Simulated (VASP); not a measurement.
Here is a VASP 6.6.1 calculation.

INCAR

```
ALGO = Fast
EDIFF = 1E-6
ENCUT = 520
GGA = PS
ISIF = 2
ISMEAR = 0
LASPH = True
LCHARG = False
LREAL = Auto
LWAVE = False
NBANDS = 72
NELM = 100
PREC = Accurate
SIGMA = 0.1
```

File KPOINTS:

```
k-points
0
Gamma
  5 5 5
```

File POSCAR:

```
Ta8C6N
1.0
   -4.4398331133     -4.4398331133      0.0000000000
    0.0000000000     -4.4398331133      4.4398331133
   -4.4398331133      0.0000000000      4.4398331133
Ta N C
8 1 6
Direct
    0.4997852269      0.5036804184     -0.0036803185
    0.0002146477      0.5036804184     -0.0036803185
    0.5070370761     -0.0070369762     -0.0070369762
    0.0028528099     -0.0028528099     -0.0028528099
    0.4971471773      0.5028527972      0.5028527972
   -0.0070368636      0.5070369635      0.5070369635
    0.4997852269     -0.0036803185      0.5036804184
    0.0002146477     -0.0036803185      0.5036804184
    0.2500000499      0.2500000499      0.2500000499
    0.7500000372      0.7500000372      0.2499999373
    0.2500000499      0.7499999246      0.2500000499
    0.7500000372      0.2499999373      0.7500000372
    0.2500000499      0.2500000499      0.7499999246
    0.7500000372      0.7500000372      0.7500000372
    0.2499999373      0.7500000372      0.7500000372
```

Potentials or basis: VASP PAW PBE potentials, release 64 (Ta_pv, N, C).

Launch:

```console
$ cat potpaw_PBE.64/Ta_pv/POTCAR potpaw_PBE.64/N/POTCAR potpaw_PBE.64/C/POTCAR > POTCAR
$ mpirun -np 1 vasp_std > vasp.out
```

Question: Predict the band gap on the k mesh.

Answer: None (metal or under the smearing width).

Question: What does it give for the pressure?

Answer: -5.3 GPa.

Forces in eV/Å, atoms in the order of the input:
```
Ta  -0.025  0.002  0.000
Ta  -0.002  0.025  0.000
Ta   0.000  0.000 -0.004
Ta   0.000  0.000  0.021
Ta   0.000  0.000 -0.021
Ta   0.000  0.000  0.004
Ta   0.002 -0.025  0.000
Ta   0.025 -0.002  0.000
N    0.000  0.000  0.000
C    0.000  0.000  0.000
C    0.000  0.000  0.000
C    0.000  0.000  0.000
C    0.000  0.000  0.000
C    0.000  0.000  0.000
C    0.000  0.000  0.000
```

Caveat: the PAW data sets were made with another functional, which shifts forces and pressure a little. Spin-orbit coupling is left out, which matters for the levels of Ta.

The PBEsol single point behind this (15 atoms in its input) needed 7.6 min of wall time on one MPI rank of Intel Xeon Platinum 8488C (Sapphire Rapids). The host was shared with other jobs.
